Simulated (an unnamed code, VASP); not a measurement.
# Cross-check of SrGeO3 between VASP and the unnamed code, part 2 of 2

One calculation is typed for both programs; each brings its own data sets and cutoff. How far apart do they land? The cell is taken from a series of VASP runs on this material, whose earlier steps may have relaxed, scaled or displaced it; both programs get it as it stands.

VASP 6.6.1 and the unnamed code.

So far: The structure; VASP: band structure, HSE06.

## (3) the unnamed code: band structure, HSE06

Level of this step: the unnamed code beside VASP: Kohn-Sham DFT, plane waves, HSE06 (unnamed code).

The unnamed code runs on its default PAW (the set named soft_2) files.

The same cell, functional, mesh and smearing now go to the unnamed code, which takes its cutoff from its data sets.

Contents of input.yaml:

```yaml
crystal:
  lattice:
    - [3.85681, 0.0, 0.0]
    - [0.0, 3.85681, 0.0]
    - [0.0, 0.0, 3.85681]
  atoms:
    - { symbol: Sr, position: [0.0, 0.0, 0.0] }
    - { symbol: Ge, position: [0.5, 0.5, 0.5] }
    - { symbol: O, position: [0.0, 0.5, 0.5] }
    - { symbol: O, position: [0.5, 0.0, 0.5] }
    - { symbol: O, position: [0.5, 0.5, 0.0] }
hamiltonian:
  xc: { exchange: pbe, correlation: pbe, exx: { coeff: 0.25, omega: 0.2 } }
  pseudopotentials: { kind: paw }
kpoints:
  mp_grid: { grid: [4, 4, 4] }
  band_path:
    path:
      - [0.0, 0.0, 0.0]
      - [0.0, 0.28571, 0.0]
      - [0.0, 0.5, 0.0]
      - [0.28571, 0.5, 0.0]
      - [0.42857, 0.42857, 0.0]
      - [0.14286, 0.14286, 0.0]
      - [0.07143, 0.07143, 0.07143]
      - [0.35714, 0.35714, 0.35714]
      - [0.5, 0.5, 0.5]
      - [0.35714, 0.5, 0.35714]
      - [0.07143, 0.5, 0.07143]
      - [0.5, 0.5, 0.14286]
      - [0.5, 0.5, 0.5]
    npoints: 1
scf:
  occupations: { method: gaussian, width: 0.03 }
  n_extra_bands: 8
output:
  forces: true
  stress: true
  eigenvalues: true
```

Launch:

```
$ dft run input.yaml --threads 4 --pin off --max-ram 9216MiB --backend cpu --events-out ev --progress --plain --runs-dir out
```

Numbers of over 12 decimals in the logs are rounded to 6 here.

What it wrote:

```text
Warning: output.stress: scf.convergence.dr2_threshold = 1e-7 eV (the SCF's general default) is looser than the 5e-10 eV advised for a printed stress (1e-10 eV for each atom of the cell: 5). What an SCF threshold leaves in a stress goes as its square root, and in the free energy as the threshold itself, and one threshold admits the most on a small cell: [figures from the program's tests cut] Set scf.convergence.dr2_threshold to 5e-10 eV or tighter. The threshold is an SCF's pass mark: one that does not reach it within its budget of iterations ends unconverged, or closes short of it on a stop that the run arms, and scf.convergence.dr2_threshold's page says what that costs each kind of run
Warning: output.stress: scf.exx.energy_threshold = 1e-6 eV is looser than the 5e-8 eV advised for a stress under a hybrid functional (1e-8 eV for each atom of the cell: 5). Every SCF of the exchange loop can meet its threshold on dr2 while the loop round them stops early: no threshold on dr2 bounds what that leaves in the stress. Set scf.exx.energy_threshold to 5e-8 eV or tighter. The threshold is the loop's pass mark: a loop that does not reach it within its budget of cycles ends unconverged, and scf.exx.energy_threshold's page has the law
scf.n_extra_bands = 8 over 21 filled bands (N_el = 42.0): the run solves 29 bands
Engine: dft, aarch64-unknown-linux-gnu
Pseudopotentials: kind: paw
Pseudopotential: Sr, paw, valence charge 10, recommended cutoff 420 eV (normal), Sr.paw
Pseudopotential: Ge, paw, valence charge 14, recommended cutoff 420 eV (normal), Ge.paw
Pseudopotential: O, paw, valence charge 6, recommended cutoff 420 eV (normal), O.paw
Functional definition: unnamed
  parameter a_1 = 0.25
  parameter omega_1 = 0.2/angstrom
  exchange = pbe_x + (-a_1)*pbe_x_sr(omega_1) + a_1*exact_x_sr(omega_1)
  correlation = pbe_c
Crystal: 5 atoms, lattice volume = 57.370 Å³
Basis set: ecut = 420 eV, 1141 PW (Γ), exchange–correlation on 54×54×54 points (8 copies of the dense FFT grid, shifted against one another)
Bands: 29, of which v1, the nominal top of the filled ones, is band 21 counted from 1 (20 counted from 0)
Symmetry: 48 space group operations
Space group: Pm-3m (ITA 221), of the structure as read, at distance tolerance 3.9e-5 Å
k-points: 10 of 64
Non-local potential: Sr, projectors of the file, l = 0: 3, l = 1: 2, l = 2: 2
Non-local potential: Ge, projectors of the file, l = 0: 2, l = 1: 2, l = 2: 3, l = 3: 1
Non-local potential: O, projectors of the file, l = 0: 2, l = 1: 2, l = 2: 1
PAW form: soft (Blöchl's): semilocal exchange-correlation on the pseudo side does not see the compensation charge
PAW frozen core: Sr, regenerated for the run's functional, and the local potential with it (the file was generated under x = pbe(κ = 0.804, μ = 0.219515), c = pbe(β = 0.066725))
PAW frozen core: Ge, regenerated for the run's functional, and the local potential with it (the file was generated under x = pbe(κ = 0.804, μ = 0.219515), c = pbe(β = 0.066725))
PAW frozen core: O, regenerated for the run's functional, and the local potential with it (the file was generated under x = pbe(κ = 0.804, μ = 0.219515), c = pbe(β = 0.066725))
PAW one-centre angular grid: Sr, 110 points (default); XC on 64 Gauss nodes
PAW one-centre angular grid: Ge, 590 points (default); XC on 64 Gauss nodes
PAW one-centre angular grid: O, 110 points (default); XC on 96 Gauss nodes
Initial density: superposition of atomic densities (neutral atoms: chi_scale 0, normalization atom), corrected by the library's trained network
Initial wavefunctions: pseudopotential atomic-orbital guess
Functional: x = pbe(κ = 0.804, μ = 0.219515), c = pbe(β = 0.066725), warm-up for x = pbe(κ = 0.804, μ = 0.219515) + 0.25 (exact − pbe) at short range (hse, ω = 0.2 Å⁻¹), c = pbe(β = 0.066725)
SCF iter   1: F=—  HF=-9544.902511 eV  |F-HF|=—  |Δ(HF+E_count)|=         —  Δρ=1.72e-3  dr2=8.69e-4  ethr=1.77e-3  ⟨swp⟩=9.4  Hψ=1363  notcnv=0
preconditioner: auto → none  [insulator: Δε(μ)=2.095 eV  Ē_g=20.576 eV  σ=0.030 eV  W_gap=0.68  n_scr=18 (ndim 8)  ℏωp=31.0 eV  f_vac=0.000  D(μ)=1.72/eV (n_scr^D=18)]
SCF iter   2: F=—  HF=-9544.903250 eV  |F-HF|=—  |Δ(HF+E_count)|=   7.39e-4  Δρ=6.87e-4  dr2=9.12e-5  ethr=2.07e-6  ⟨swp⟩=5.3  Hψ=941  notcnv=0  defer=4
iter 3 solved again at ethr=4.83e-9 eV; its pass at ethr=2.17e-7 eV (dr2=2.03e-6 eV) is discarded
SCF iter   3: F=—  HF=-9544.903402 eV  |F-HF|=—  |Δ(HF+E_count)|=   1.52e-4  Δρ=1.32e-4  dr2=2.08e-6  ethr=4.83e-9  ⟨swp⟩=3.9  Hψ=1209  notcnv=0
SCF iter   4: F=—  HF=-9544.903412 eV  |F-HF|=—  |Δ(HF+E_count)|=   9.89e-6  Δρ=2.25e-5  dr2=1.60e-7  ethr=4.83e-9  ⟨swp⟩=3.0  Hψ=683  notcnv=0
SCF iter   5: F=—  HF=-9544.903412 eV  |F-HF|=—  |Δ(HF+E_count)|=   5.54e-8  Δρ=2.65e-6  dr2=1.75e-9  ethr=3.81e-10  ⟨swp⟩=3.0  Hψ=637  notcnv=0
SCF iter   6: F=—  HF=-9544.903412 eV  |F-HF|=—  |Δ(HF+E_count)|=  5.07e-10  Δρ=1.52e-6  dr2=1.07e-9  ethr=4.17e-12  ⟨swp⟩=4.0  Hψ=796  notcnv=0
SCF iter   7: F=-9544.903412 eV  HF=-9544.903412 eV  |F-HF|=2.18e-11  |Δ(HF+E_count)|=  2.29e-10  Δρ=2.71e-7  dr2=3.20e-11  ethr=2.55e-12  ⟨swp⟩=3.0  Hψ=627  notcnv=0
SCF 1 converged in 7 iterations: F = -9544.903412 eV  dr2 = 3.20e-11
  greatest PAW one-centre occupation: 0.999 electrons in one spin orbital (limit 2), on the Ge atom at site 1 (counted from 0), in its partial waves of l = 2
Initial density: handed on by an earlier stage of this run
Initial wavefunctions: those handed on with the density
Functional: x = pbe(κ = 0.804, μ = 0.219515) + 0.25 (exact − pbe) at short range (hse, ω = 0.2 Å⁻¹), c = pbe(β = 0.066725)
Exchange kernel: α = 0.2500, screened, ω = 0.2000 Å⁻¹, Wigner–Seitz truncation, v(0) = 1108.7093 eV·Å³, q-mesh 4×4×4, nearest image of the exchange supercell L = 15.43 Å, pair-density grid 20×20×20, without the augmentation charges, whose exchange is taken in its separable form by FFT convolution over the k-point mesh (sized by the pseudopotential files, 25×25×25 at the most), smooth part of the exact exchange by density-matrix convolution
Frozen-core exchange: fock
iter 1 solved again at ethr=1.22e-4 eV; its pass at ethr=1.00e-1 eV (dr2=5.12e-2 eV) is discarded
SCF iter   1: F=—  HF=-9547.925420 eV  |F-HF|=—  |Δ(HF+E_count)|=         —  Δρ=1.27e-2  dr2=5.93e-2  ethr=1.22e-4  ⟨swp⟩=4.1  Hψ=1398  notcnv=0
preconditioner: auto → none  [insulator: Δε(μ)=1.413 eV  Ē_g=23.587 eV  σ=0.030 eV  W_gap=1.00  n_scr=18 (ndim 8)  ℏωp=31.0 eV  f_vac=0.000  D(μ)=0.00/eV (n_scr^D=0)]
[...]
SCF iter   3: F=—  HF=-9547.900428 eV  |F-HF|=—  |Δ(HF+E_count)|=   2.55e-3  Δρ=2.05e-3  dr2=4.16e-3  ethr=1.79e-5  ⟨swp⟩=3.0  Hψ=666  notcnv=0
SCF iter   4: F=—  HF=-9547.899986 eV  |F-HF|=—  |Δ(HF+E_count)|=   4.42e-4  Δρ=4.02e-4  dr2=2.54e-3  ethr=3.40e-6  ⟨swp⟩=3.0  Hψ=546  notcnv=0
SCF iter   5: F=—  HF=-9547.921240 eV  |F-HF|=—  |Δ(HF+E_count)|=   2.13e-2  Δρ=1.30e-3  dr2=7.20e-4  ethr=9.14e-8  ⟨swp⟩=4.8  Hψ=999  notcnv=0
SCF iter   6: F=—  HF=-9547.920993 eV  |F-HF|=—  |Δ(HF+E_count)|=   2.47e-4  Δρ=8.74e-5  dr2=3.76e-5  ethr=9.14e-8  ⟨swp⟩=4.0  Hψ=744  notcnv=0
SCF iter   7: F=-9547.921226 eV  HF=-9547.921236 eV  |F-HF|=1.04e-5  |Δ(HF+E_count)|=   2.43e-4  Δρ=1.82e-4  dr2=1.61e-5  ethr=2.93e-9  ⟨swp⟩=4.4  Hψ=1032  notcnv=0
SCF 2 stopped early in 7 iterations: F = -9547.921226 eV  dr2 = 1.61e-5
hybrid outer 1: dexx = +2.398e-2 eV, tail = 1.16e-4 eV
Exchange kernel: α = 0.2500, screened, ω = 0.2000 Å⁻¹, Wigner–Seitz truncation, v(0) = 1108.7093 eV·Å³, q-mesh 4×4×4, nearest image of the exchange supercell L = 15.43 Å, pair-density grid 20×20×20, without the augmentation charges, whose exchange is taken in its separable form by FFT convolution over the k-point mesh (sized by the pseudopotential files, 25×25×25 at the most), smooth part of the exact exchange by density-matrix convolution
Frozen-core exchange: fock
SCF iter   1: F=—  HF=-9547.921616 eV  |F-HF|=—  |Δ(HF+E_count)|=         —  Δρ=8.32e-5  dr2=1.84e-6  ethr=1.38e-6  ⟨swp⟩=3.2  Hψ=605  notcnv=0
preconditioner: auto → none  [insulator: Δε(μ)=1.450 eV  Ē_g=23.556 eV  σ=0.030 eV  W_gap=1.00  n_scr=18 (ndim 8)  ℏωp=31.0 eV  f_vac=0.000  D(μ)=0.00/eV (n_scr^D=0)]
SCF iter   2: F=—  HF=-9547.921617 eV  |F-HF|=—  |Δ(HF+E_count)|=   9.10e-7  Δρ=3.35e-5  dr2=6.75e-7  ethr=3.24e-9  ⟨swp⟩=4.0  Hψ=800  notcnv=0
SCF iter   3: F=—  HF=-9547.921617 eV  |F-HF|=—  |Δ(HF+E_count)|=   9.78e-8  Δρ=7.68e-6  dr2=5.30e-7  ethr=3.70e-10  ⟨swp⟩=3.0  Hψ=639  notcnv=0
SCF iter   4: F=—  HF=-9547.921633 eV  |F-HF|=—  |Δ(HF+E_count)|=   1.55e-5  Δρ=1.79e-5  dr2=1.60e-7  ethr=1.93e-11  ⟨swp⟩=5.0  Hψ=1072  notcnv=0
SCF iter   5: F=-9547.921633 eV  HF=-9547.921633 eV  |F-HF|=6.10e-9  |Δ(HF+E_count)|=   5.87e-8  Δρ=4.24e-6  dr2=8.40e-9  ethr=1.93e-11  ⟨swp⟩=4.0  Hψ=826  notcnv=0
SCF 3 converged in 5 iterations: F = -9547.921633 eV  dr2 = 8.40e-9
  Residual-converged pass: ⟨swp⟩=2.1  Hψ=487  notcnv=0  max |occ|·‖R‖ = 2.0e-6 eV (tolerance 2.4e-6 eV)  dr2=8.39e-9  dr2_onsite=2.89e-9  max |Δocc| = 6.5e-263
hybrid outer 2: dexx = +1.270e-6 eV, tail = 5.30e-8 eV, Δε = 3.73e-3 eV (about 1.25e-4 eV left of the loop's levels)
NSCF: frozen V_eff on 13 k-points
hybrid SCF converged: 2 outer / 12 inner (+7 warm-up), last move |dexx| = 1.27e-6 eV, tail = 5.30e-8 eV
Stability not checked: this state was not tested for a lower state beside it, because the functional holds exact exchange (a hybrid, or Hartree-Fock), whose exchange loop this test does not read (fock_operator; see scf.lower_state_search)
Free energy (F): -9547.921633 eV
Frozen-core exchange: fock
Harris-Foulkes:  -9547.921633 eV  (|F-HF|=6.10e-9)
Internal energy: -9547.921633 eV  (E = F + TS)
E sigma→0 (E₀):  -9547.921633 eV
Fermi energy:    9.699905 eV
--- Per-component energies (eV) ---
  E_band       = -216.853091
  E_kinetic    = 889.561381
  E_local      = -3723.139463  (includes V_loc(G=0)·N_el)
  E_nonlocal   = 768.467345
  E_hartree    = 1465.777912
  E_xc         = -377.240178
  E_vxc        = -407.103518  (∫ρ·V_xc dr)
  E_exx        = -137.946901  (= α·E_x^exact, valence–valence)
  E_paw        = -5156.964609  (= ΣΔE_a)
  E_vpaw       = -400.309420  (= ΣTr[D̂ρ^β])
  E_aug_tail   = 0.007952  (compensation charges beyond the density's cutoff)
  E_ewald      = -3275.628104
  E_core_change = -0.816967  (= ΣΔE_core)
  E_smearing   = -0.000000  (= −TS)
  E_closure    = 0.000000  (closes the sum)
  Σ components = -9547.921633   (vs F -9547.921633, Δ=0.00e0)
--- Forces (eV/Å), atoms counted from 1 ---
  atom   1  Sr    -0.00000000    -0.00000000    -0.00000000
  atom   2  Ge     0.00000000    -0.00000000     0.00000000
  atom   3  O      0.00000000     0.00000000    -0.00000000
  atom   4  O      0.00000000    -0.00000000    -0.00000000
  atom   5  O      0.00000000     0.00000000     0.00000000
  max |Σ_I F_I| component: 5.93e-29 eV/Å
--- Stress (GPa, compression-positive) ---
       -8.310089      -0.000000       0.000000
        0.000000      -8.310089      -0.000000
        0.000000       0.000000      -8.310089
  P = ⅓ Tr σ = -8.3101 GPa (-83.101 kbar)
--- Band table (eV; the first three rows and the last of 10) ---
  k-point 0: bands = [... 17 lower, 7.6393, 8.2662, 8.2662, 8.2662, 10.4245, 16.3645, 16.3645, 17.8002, ... 4 higher]
  k-point 1: bands = [... 17 lower, 7.3766, 7.3766, 7.9864, 7.9864, 12.7285, 17.3786, 17.3826, 18.8433, ... 4 higher]
  k-point 2: bands = [... 17 lower, 7.2088, 7.2088, 7.6526, 7.6526, 15.3024, 18.4598, 18.6551, 19.2671, ... 4 higher]
  k-point 9: bands = [... 17 lower, 7.6124, 8.9748, 8.9748, 8.9748, 16.7009, 16.7009, 16.7009, 20.8812, ... 4 higher]
```

The job ended after 38 s (4 threads of Arm Neoverse V1, shared host; peak memory 0.94 GiB; 2.3 min of CPU time).

## (4) Differences

Known differences besides the potentials themselves: exact exchange at q = 0 is treated differently, which shows on coarse meshes; VASP keeps PBE cores, the unnamed code makes them for the functional; the cutoff is 420 eV in the unnamed code and 460 eV in VASP; VASP takes a coarser grid for exact exchange (PRECFOCK = Fast). Total energies have different zeros and are not compared.

Both answers:

| quantity | unnamed code | VASP | difference |
| --- | --- | --- | --- |
| gap over the path points (eV) | 1.450 | 1.437 | +0.012 |

Levels at points of the path, from each program's valence-band top (eV; 4 filled, then empty):

| k (reciprocal lattice) | unnamed code | VASP |
| --- | --- | --- |
| 0.000 0.000 0.000 | -1.33 -0.71 -0.71 -0.71 1.45 7.39 7.39 | -1.33 -0.72 -0.72 -0.72 1.44 7.35 7.35 |
| 0.000 0.286 0.000 | -1.65 -1.65 -1.06 -1.06 4.25 8.64 8.66 | -1.65 -1.65 -1.07 -1.07 4.24 8.60 8.63 |
| 0.000 0.500 0.000 | -1.77 -1.77 -1.32 -1.32 6.33 9.48 9.68 | -1.77 -1.77 -1.33 -1.33 6.33 9.45 9.64 |
| 0.286 0.500 0.000 | -2.13 -1.92 -1.27 -0.54 7.41 9.99 10.66 | -2.15 -1.93 -1.29 -0.54 7.41 9.95 10.62 |
| 0.429 0.429 0.000 | -2.22 -2.01 -1.31 -0.18 8.37 10.16 10.44 | -2.23 -2.02 -1.33 -0.19 8.37 10.13 10.40 |
| 0.143 0.143 0.000 | -1.55 -1.31 -0.92 -0.68 3.04 8.03 8.12 | -1.55 -1.31 -0.94 -0.69 3.02 8.00 8.08 |
| 0.071 0.071 0.071 | -1.30 -1.28 -0.73 -0.73 2.17 7.66 7.66 | -1.31 -1.27 -0.74 -0.74 2.15 7.62 7.62 |
| 0.357 0.357 0.357 | -2.38 -0.45 -0.45 -0.28 7.46 9.10 9.10 | -2.40 -0.46 -0.46 -0.28 7.45 9.07 9.07 |
| 0.500 0.500 0.500 | -1.36 0.00 0.00 0.00 7.73 7.73 7.73 | -1.38 0.00 0.00 0.00 7.70 7.70 7.70 |
| 0.357 0.500 0.357 | -1.70 -0.43 -0.41 -0.17 7.91 8.47 8.86 | -1.71 -0.43 -0.42 -0.17 7.89 8.45 8.83 |

Among the levels compared at these points, filled levels agree within 18 meV and empty ones within 44 meV.

## (5) What came out

- difference in gap over the path points (band structure, HSE06): 0.012 eV

The difference in gap over the path points is 0.012 eV (band structure, HSE06), within the 0.08 eV picked in this series as the mark of a large difference. How closely two codes agree says nothing of how well the functional describes the real material.

[Lines on the potential files, build, host, timing and source positions are cut from VASP's logs without a mark.]

[Logs are printed without paths, hosts, clocks, repeated set-up lines and the standing remarks that a program may print on its own settings, such as how far it seeks lower states.]

[Hosts, paths, dates, database ids (printed as entryN), source tags and the programs' standing remarks are cut or masked in the printed files.]
